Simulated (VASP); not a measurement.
# TaTi3 (I4/mmm) in VASP: single point with r2SCAN

Aim: the single point of TaTi3 with r2SCAN.

Program: VASP 6.6.1. These are calculated values, not measurements. Logs are shortened: lines on timing, memory, paths and dates and some standing lists are left out, and cuts for length are marked.

## (1) The cell of the first run

The structure is tetragonal, space group I4/mmm (No. 139). Conventional cell: a = 3.996 Å, b = 3.996 Å, c = 8.796 Å, α = 90.00°, β = 90.00°, γ = 90.00°. Within 3.7 Å of Ta (site symmetry 4/mmm) lie 12 Ti at 2.83 to 2.97 Å. Ti (site symmetry 4/mmm) has 4 Ta at 2.83 Å and 8 Ti at 2.97 Å within 3.7 Å. Within 3.7 Å of Ti (site symmetry -4m2) lie 8 Ti at 2.83 to 2.97 Å and 4 Ta at 2.97 Å.

## (2) Single point, r2SCAN

POSCAR reads:

```
TaTi3
1.0
   -1.9978650000      1.9978650000      4.3979630000
    1.9978650000     -1.9978650000      4.3979630000
    1.9978650000      1.9978650000     -4.3979630000
Ta Ti
1 3
Direct
    0.0000000000      0.0000000000      0.0000000000
    0.5000000000      0.5000000000      0.0000000000
    0.2500000000      0.7500000000      0.5000000000
    0.7500000000      0.2500000000      0.5000000000
```

INCAR.step1 reads:

```
SYSTEM = TaTi3
PREC     = Accurate       ! precision mode
ENCUT    = 550            ! plane-wave cutoff, eV
ISMEAR   = -1             ! smearing method
SIGMA    = 0.05           ! smearing width, eV
LREAL    = .FALSE.        ! projectors in reciprocal space
LASPH    = .TRUE.         ! aspherical terms in the spheres
NELM     = 120            ! most SCF steps
NBANDS   = 32             ! bands
GGA      = PE             ! functional
ALGO     = Normal         ! electronic algorithm
EDIFF    = 1E-5           ! SCF threshold, eV
LWAVE    = .TRUE.         ! write WAVECAR
LCHARG   = .FALSE.        ! write CHGCAR
GGA_COMPAT= .FALSE.
```

INCAR.step2 reads:

```
SYSTEM = TaTi3
PREC     = Accurate       ! precision mode
ENCUT    = 550            ! plane-wave cutoff, eV
EDIFF    = 1E-6           ! SCF threshold, eV
ISMEAR   = -1             ! smearing method
SIGMA    = 0.05           ! smearing width, eV
LREAL    = .FALSE.        ! projectors in reciprocal space
LASPH    = .TRUE.         ! aspherical terms in the spheres
NELM     = 120            ! most SCF steps
ALGO     = Normal         ! electronic algorithm
ISIF     = 2              ! what is computed and relaxed
LWAVE    = .FALSE.        ! write WAVECAR
LCHARG   = .TRUE.         ! write CHGCAR
METAGGA  = R2SCAN         ! meta-GGA
LMIXTAU  = .TRUE.       
LELF     = .TRUE.         ! ELF
LVHAR    = .TRUE.       
NBANDS   = 32             ! bands
ISTART   = 1            
GGA_COMPAT= .FALSE.
```

KPOINTS reads:

```
regular mesh
0
G
  9 9 9
  0 0 0
```

Potentials or basis: VASP PAW PBE potentials, release 64 (Ta_pv, Ti_sv).

Started as:

```bash
> cat potpaw_PBE.64/Ta_pv/POTCAR potpaw_PBE.64/Ti_sv/POTCAR > POTCAR
> cp INCAR.step1 INCAR
> mpirun -np 1 vasp_std > vasp.out
> cp INCAR.step2 INCAR
> mpirun -np 1 vasp_std > vasp.out
```

OUTCAR:

```text
SYSTEM = TaTi3
   PREC = Accurate
   ENCUT = 550
   EDIFF = 1E-6
   ISMEAR = -1
   LREAL = .FALSE.
   LASPH = .TRUE.
   NELM = 120
   ISIF = 2
   METAGGA = R2SCAN
   ISTART = 1

 ion  position               nearest neighbor table
   1  0.000  0.000  0.000-   2 2.83   2 2.83   2 2.83   2 2.83   4 2.97   3 2.97   4 2.97   3 2.97
                             4 2.97   4 2.97   3 2.97   3 2.97
   2  0.500  0.500  0.000-   1 2.83   1 2.83   1 2.83   1 2.83
   3  0.250  0.750  0.500-   4 2.83   4 2.83   4 2.83   4 2.83   1 2.97   1 2.97   1 2.97   1 2.97

   4  0.750  0.250  0.500-   3 2.83   3 2.83   3 2.83   3 2.83   1 2.97   1 2.97   1 2.97   1 2.97

  LATTYP: Found a body centered tetragonal cell.
 ALAT       =     3.9957300000
 C/A-ratio  =     2.2013314213

  Lattice vectors:

 A1 = (  -1.9978650000,   1.9978650000,   4.3979630000)
 A2 = (   1.9978650000,  -1.9978650000,   4.3979630000)
 A3 = (   1.9978650000,   1.9978650000,  -4.3979630000)

Analysis of symmetry for initial positions (statically):
=====================================================================
 Subroutine PRICEL returns:
 Original cell was already a primitive cell.

 Routine SETGRP: Setting up the symmetry group for a
 body centered tetragonal supercell.

 Subroutine GETGRP returns: Found 16 space group operations
 (whereof 16 operations were pure point group operations)
 out of a pool of 16 trial point group operations.

The static configuration has the point symmetry D_4h.

Analysis of symmetry for dynamics (positions and initial velocities):
=====================================================================
 Subroutine PRICEL returns:
 Original cell was already a primitive cell.

 Routine SETGRP: Setting up the symmetry group for a
 body centered tetragonal supercell.

 Subroutine GETGRP returns: Found 16 space group operations
 (whereof 16 operations were pure point group operations)
 out of a pool of 16 trial point group operations.

The dynamic configuration has the point symmetry D_4h.

 Subroutine INISYM returns: Found 16 space group operations
 (whereof 16 operations are pure point group operations),
 and found     1 'primitive' translations

----------------------------------------------------------------------------------------

                                     Primitive cell

  volume of cell :      70.2173

  direct lattice vectors                    reciprocal lattice vectors
    -1.997865000  1.997865000  4.397963000     0.000000000  0.250267160  0.113688996
     1.997865000 -1.997865000  4.397963000     0.250267160  0.000000000  0.113688996
     1.997865000  1.997865000 -4.397963000     0.250267160  0.250267160  0.000000000

  length of vectors
     5.227332749  5.227332749  5.227332749     0.274879682  0.274879682  0.353931212

  position of ions in fractional coordinates (direct lattice)
     0.000000000  0.000000000  0.000000000
     0.500000000  0.500000000  0.000000000
     0.250000000  0.750000000  0.500000000
     0.750000000  0.250000000  0.500000000

  ion indices of the primitive-cell ions
   primitive index   ion index
                 1           1
                 2           2
                 3           3
                 4           4

----------------------------------------------------------------------------------------

 KPOINTS: regular mesh

Automatic generation of k-mesh.
 Grid dimensions read from file:
 generate k-points for:    9    9    9

 Generating k-lattice:

  Cartesian coordinates                     Fractional coordinates (reciprocal lattice)
     0.000000000  0.027807462  0.012632111     0.111111111 -0.000000000  0.000000000
     0.027807462  0.000000000  0.012632111    -0.000000000  0.111111111  0.000000000
     0.027807462  0.027807462  0.000000000     0.000000000  0.000000000  0.111111111

  Length of vectors
     0.030542187  0.030542187  0.039325690

  Shift w.r.t. Gamma in fractional coordinates (k-lattice)
     0.000000000  0.000000000  0.000000000

 Subroutine IBZKPT returns following result:
 ===========================================

 Found     75 irreducible k-points:

 Following reciprocal coordinates:
            Coordinates               Weight
  0.000000  0.000000  0.000000      1.000000
  0.111111  0.000000 -0.000000      8.000000
  0.222222  0.000000  0.000000      8.000000
  0.333333  0.000000  0.000000      8.000000
  0.444444  0.000000  0.000000      8.000000
  0.111111  0.111111 -0.000000      8.000000
[... 16 lines left out ...]
 -0.333333  0.333333  0.000000      4.000000
  0.444444  0.444444  0.000000      8.000000
 [... further k-points ...]
   k-points           NKPTS =     75   k-points in BZ     NKDIM =     75   number of bands    NBANDS=     32
   number of dos      NEDOS =    301   number of ions     NIONS =      4
   total plane-waves  NPLWV =  64000
   dimension x,y,z NGX =    40 NGY =   40 NGZ =   40
   dimension x,y,z NGXF=    80 NGYF=   80 NGZF=   80
   ions per type =               1   3
   NGX,Y,Z   is equivalent  to a cutoff of  12.72, 12.72, 12.72 a.u.
   NGXF,Y,Z  is equivalent  to a cutoff of  25.44, 25.44, 25.44 a.u.
 SYSTEM =  TaTi3
   PREC   = accura    normal or accurate (medium, high low for compatibility)
   ISTART =      1    job   : 0-new  1-cont  2-samecut
   ICHARG =      0    charge: 1-file 2-atom 10-const
   ISPIN  =      1    spin polarized calculation?
   LNONCOLLINEAR =      F non collinear calculations
   LSORBIT =      F    spin-orbit coupling
   LASPH  =      T    aspherical Exc in radial PAW
   ENCUT  =  550.0 eV  40.42 Ry    6.36 a.u.  10.00 10.00 10.00*2*pi/ulx,y,z
   NELM   =    120;   NELMIN=  2; NELMDL=  0     # of ELM steps
   EDIFF  = 0.1E-05   stopping-criterion for ELM
   LREAL  =      F    real-space projection
[... 7 lines left out ...]
   TEBEG  =    0.0;   TEEND  =   0.0 temperature during run
   PSTRESS=    0.0 pullay stress
   NELECT =      47.0000    total number of electrons
   NUPDOWN=      -1.0000    fix difference up-down
   EMIN   =  10.00;   EMAX   =-10.00  energy-range for DOS
   EFERMI =   0.00;   METHOD = LEGACY
   ISMEAR =    -1;   SIGMA  =   0.05  broadening in eV -4-tet -1-fermi 0-gaus
   EFERMI_NEDOS =   21; number of points for ismear=-14 and -15
   IALGO  =     38    algorithm
   IMIX   =      4    mixing-type and parameters
     AMIX     =   0.40;   BMIX     =  1.00
     AMIX_MAG =   1.60;   BMIX_MAG =  1.00
  volume/ion in A,a.u.               =      17.55       118.46
  Fermi-wavevector in a.u.,A,eV,Ry     =   1.432054  2.706190 27.902552  2.050780
  Thomas-Fermi vector in A             =   2.551724
   LORBIT       =      0    0 simple, 1 ext, 2 COOP (PROOUT), +10 PAW based schemes
   METAGGA = R2SCAN    functional components
   LHFCALC =     F    Hartree Fock is set to
   AEXX    =    0.0000 exact exchange contribution
   IVDW    =     0    specifies the selected vdW correction
   LEPSILON=     F    determine dielectric tensor
   LRPA    =     F    only Hartree local field effects (RPA)
 non-spin polarized calculation
  energy-cutoff  :      550.00
  volume of cell :       70.22
 maximum number of plane-waves:      2084
   NGX = 19   NGY = 19   NGZ = 19

 number of electron      46.9999995 magnetization

 Free energy of the ion-electron system (eV)
  ---------------------------------------------------
  ext. energy  EPLUGINS =         0.00000000
  ---------------------------------------------------
  free energy    TOTEN  =       -87.05710312 eV

  energy without entropy =      -87.00677202  energy(sigma->0) =      -87.03193757

 E-fermi :   7.5425     XC(G=0): -12.7638

 val. band max:        7.5391664617   @ k =   0.4444   0.3333  -0.0000
 cond. band min:       7.5450699689   @ k =  -0.3333  -0.4444   0.1111
 fundamental gap:      0.0059035072
 Fermi energy:         7.5425180240

 k-point     1 :       0.0000    0.0000    0.0000
  band No.  band energies     occupation
      1     -51.5031      2.00000
      2     -51.3711      2.00000
      3     -51.3478      2.00000
      4     -27.6653      2.00000
      5     -27.6653      2.00000
      6     -27.6386      2.00000
[... 24 lines left out ...]
     31      10.1432      0.00000
     32      10.8579      0.00000

 k-point     2 :       0.1111    0.0000   -0.0000
  band No.  band energies     occupation
      1     -51.4987      2.00000
      2     -51.3746      2.00000
      3     -51.3486      2.00000
      4     -27.6640      2.00000
      5     -27.6584      2.00000
      6     -27.6319      2.00000
[... 24 lines left out ...]
     31      10.2694      0.00000
     32      10.7707      0.00000

 k-point     3 :       0.2222    0.0000    0.0000
  band No.  band energies     occupation
      1     -51.4861      2.00000
      2     -51.3847      2.00000
      3     -51.3510      2.00000
      4     -27.6593      2.00000
      5     -27.6402      2.00000
      6     -27.6149      2.00000
[... 24 lines left out ...]
     31      10.4371      0.00000
     32      10.6357      0.00000

 k-point     4 :       0.3333    0.0000    0.0000
  band No.  band energies     occupation
      1     -51.4673      2.00000
      2     -51.4006      2.00000
      3     -51.3537      2.00000
      4     -27.6514      2.00000
      5     -27.6184      2.00000
      6     -27.5945      2.00000
[... 24 lines left out ...]
     31      10.2043      0.00000
     32      10.6911      0.00000

 k-point     5 :       0.4444    0.0000    0.0000
  band No.  band energies     occupation
      1     -51.4452      2.00000
      2     -51.4209      2.00000
      3     -51.3555      2.00000
      4     -27.6449      2.00000
      5     -27.6034      2.00000
      6     -27.5797      2.00000
[... 584 lines left out ...]
     31       9.7621      0.00000
     32      10.6031      0.00000

 k-point    22 :      -0.4444    0.3333   -0.0000
  band No.  band energies     occupation
      1     -51.4370      2.00000
      2     -51.4234      2.00000
      3     -51.3594      2.00000
      4     -27.7573      2.00000
      5     -27.6850      2.00000
      6     -27.6048      2.00000
[... 24 lines left out ...]
     31       9.8650      0.00000
     32      10.1471      0.00000

 k-point    23 :      -0.3333    0.3333    0.0000
  band No.  band energies     occupation
      1     -51.4497      2.00000
      2     -51.4140      2.00000
      3     -51.3565      2.00000
      4     -27.7546      2.00000
      5     -27.6462      2.00000
      6     -27.6086      2.00000
[... 24 lines left out ...]
     31       9.8186      0.00000
     32      10.2635      0.00000

 k-point    24 :       0.4444    0.4444    0.0000
  band No.  band energies     occupation
      1     -51.4300      2.00000
      2     -51.4267      2.00000
      3     -51.3626      2.00000
      4     -27.7704      2.00000
      5     -27.7257      2.00000
      6     -27.6058      2.00000
[... 24 lines left out ...]
     31       9.7836      0.00000
     32      10.3639      0.00000

 [... further k-points ...]
[... 5 lines left out ...]
  --------------------------------------------------------------------------------------
  -------------------------------------------------------------------------------------
  Total        0.2029666      0.2029666     -0.3587111      0.0000000     -0.0000000      0.0000000
  in kB        4.6311774      4.6311774     -8.1848657      0.0000000     -0.0000000      0.0000000
  external PRESSURE =       0.3591631 kB  Pullay stress =       0.0000000 kB

 VOLUME and BASIS-vectors are now :
 -----------------------------------------------------------------------------
  energy-cutoff  :      550.00
  volume of cell :       70.22
      direct lattice vectors                 reciprocal lattice vectors
    -1.997865000  1.997865000  4.397963000     0.000000000  0.250267160  0.113688996
     1.997865000 -1.997865000  4.397963000     0.250267160  0.000000000  0.113688996
     1.997865000  1.997865000 -4.397963000     0.250267160  0.250267160  0.000000000

 POSITION                                       TOTAL-FORCE (eV/Angst)
 -----------------------------------------------------------------------------------
      0.00000      0.00000      0.00000         0.000000     -0.000000     -0.000000
      0.00000      0.00000      4.39796         0.000000     -0.000000     -0.000000
      1.99787      0.00000      2.19898        -0.000000      0.000000     -0.000000
      0.00000      1.99787      2.19898         0.000000     -0.000000      0.000000
 -----------------------------------------------------------------------------------
    total drift:                               -0.000000     -0.000000      0.000000

  FREE ENERGIE OF THE ION-ELECTRON SYSTEM (eV)
  ---------------------------------------------------
  free  energy   TOTEN  =       -87.0571031214 eV

  energy  without entropy=      -87.0067720185  energy(sigma->0) =      -87.03193757
```

Run time: 24 min. Hardware: 1 thread of Oxide Virtual Turin-like, shared host; peak memory 0.33 GiB.

What came out:

```
Free energy            : -87.0571 eV
Pressure               : 0.0 GPa
Band gap on the k mesh : zero (an odd number of electrons rules out a gap without spin polarisation)
```

Levels at points of the mesh, in eV from the Fermi level:
```csv
k point,band 20,band 21,band 22,band 23,band 24,band 25,band 26,band 27
"(0.00, 0.00, 0.00)",-1.81,-0.74,-0.74,-0.30,-0.30,0.35,1.27,1.27
```

Caveat: the PAW data sets were made with another functional, which shifts forces and pressure a little; spin-orbit coupling is left out, which moves the levels of the heavy elements.
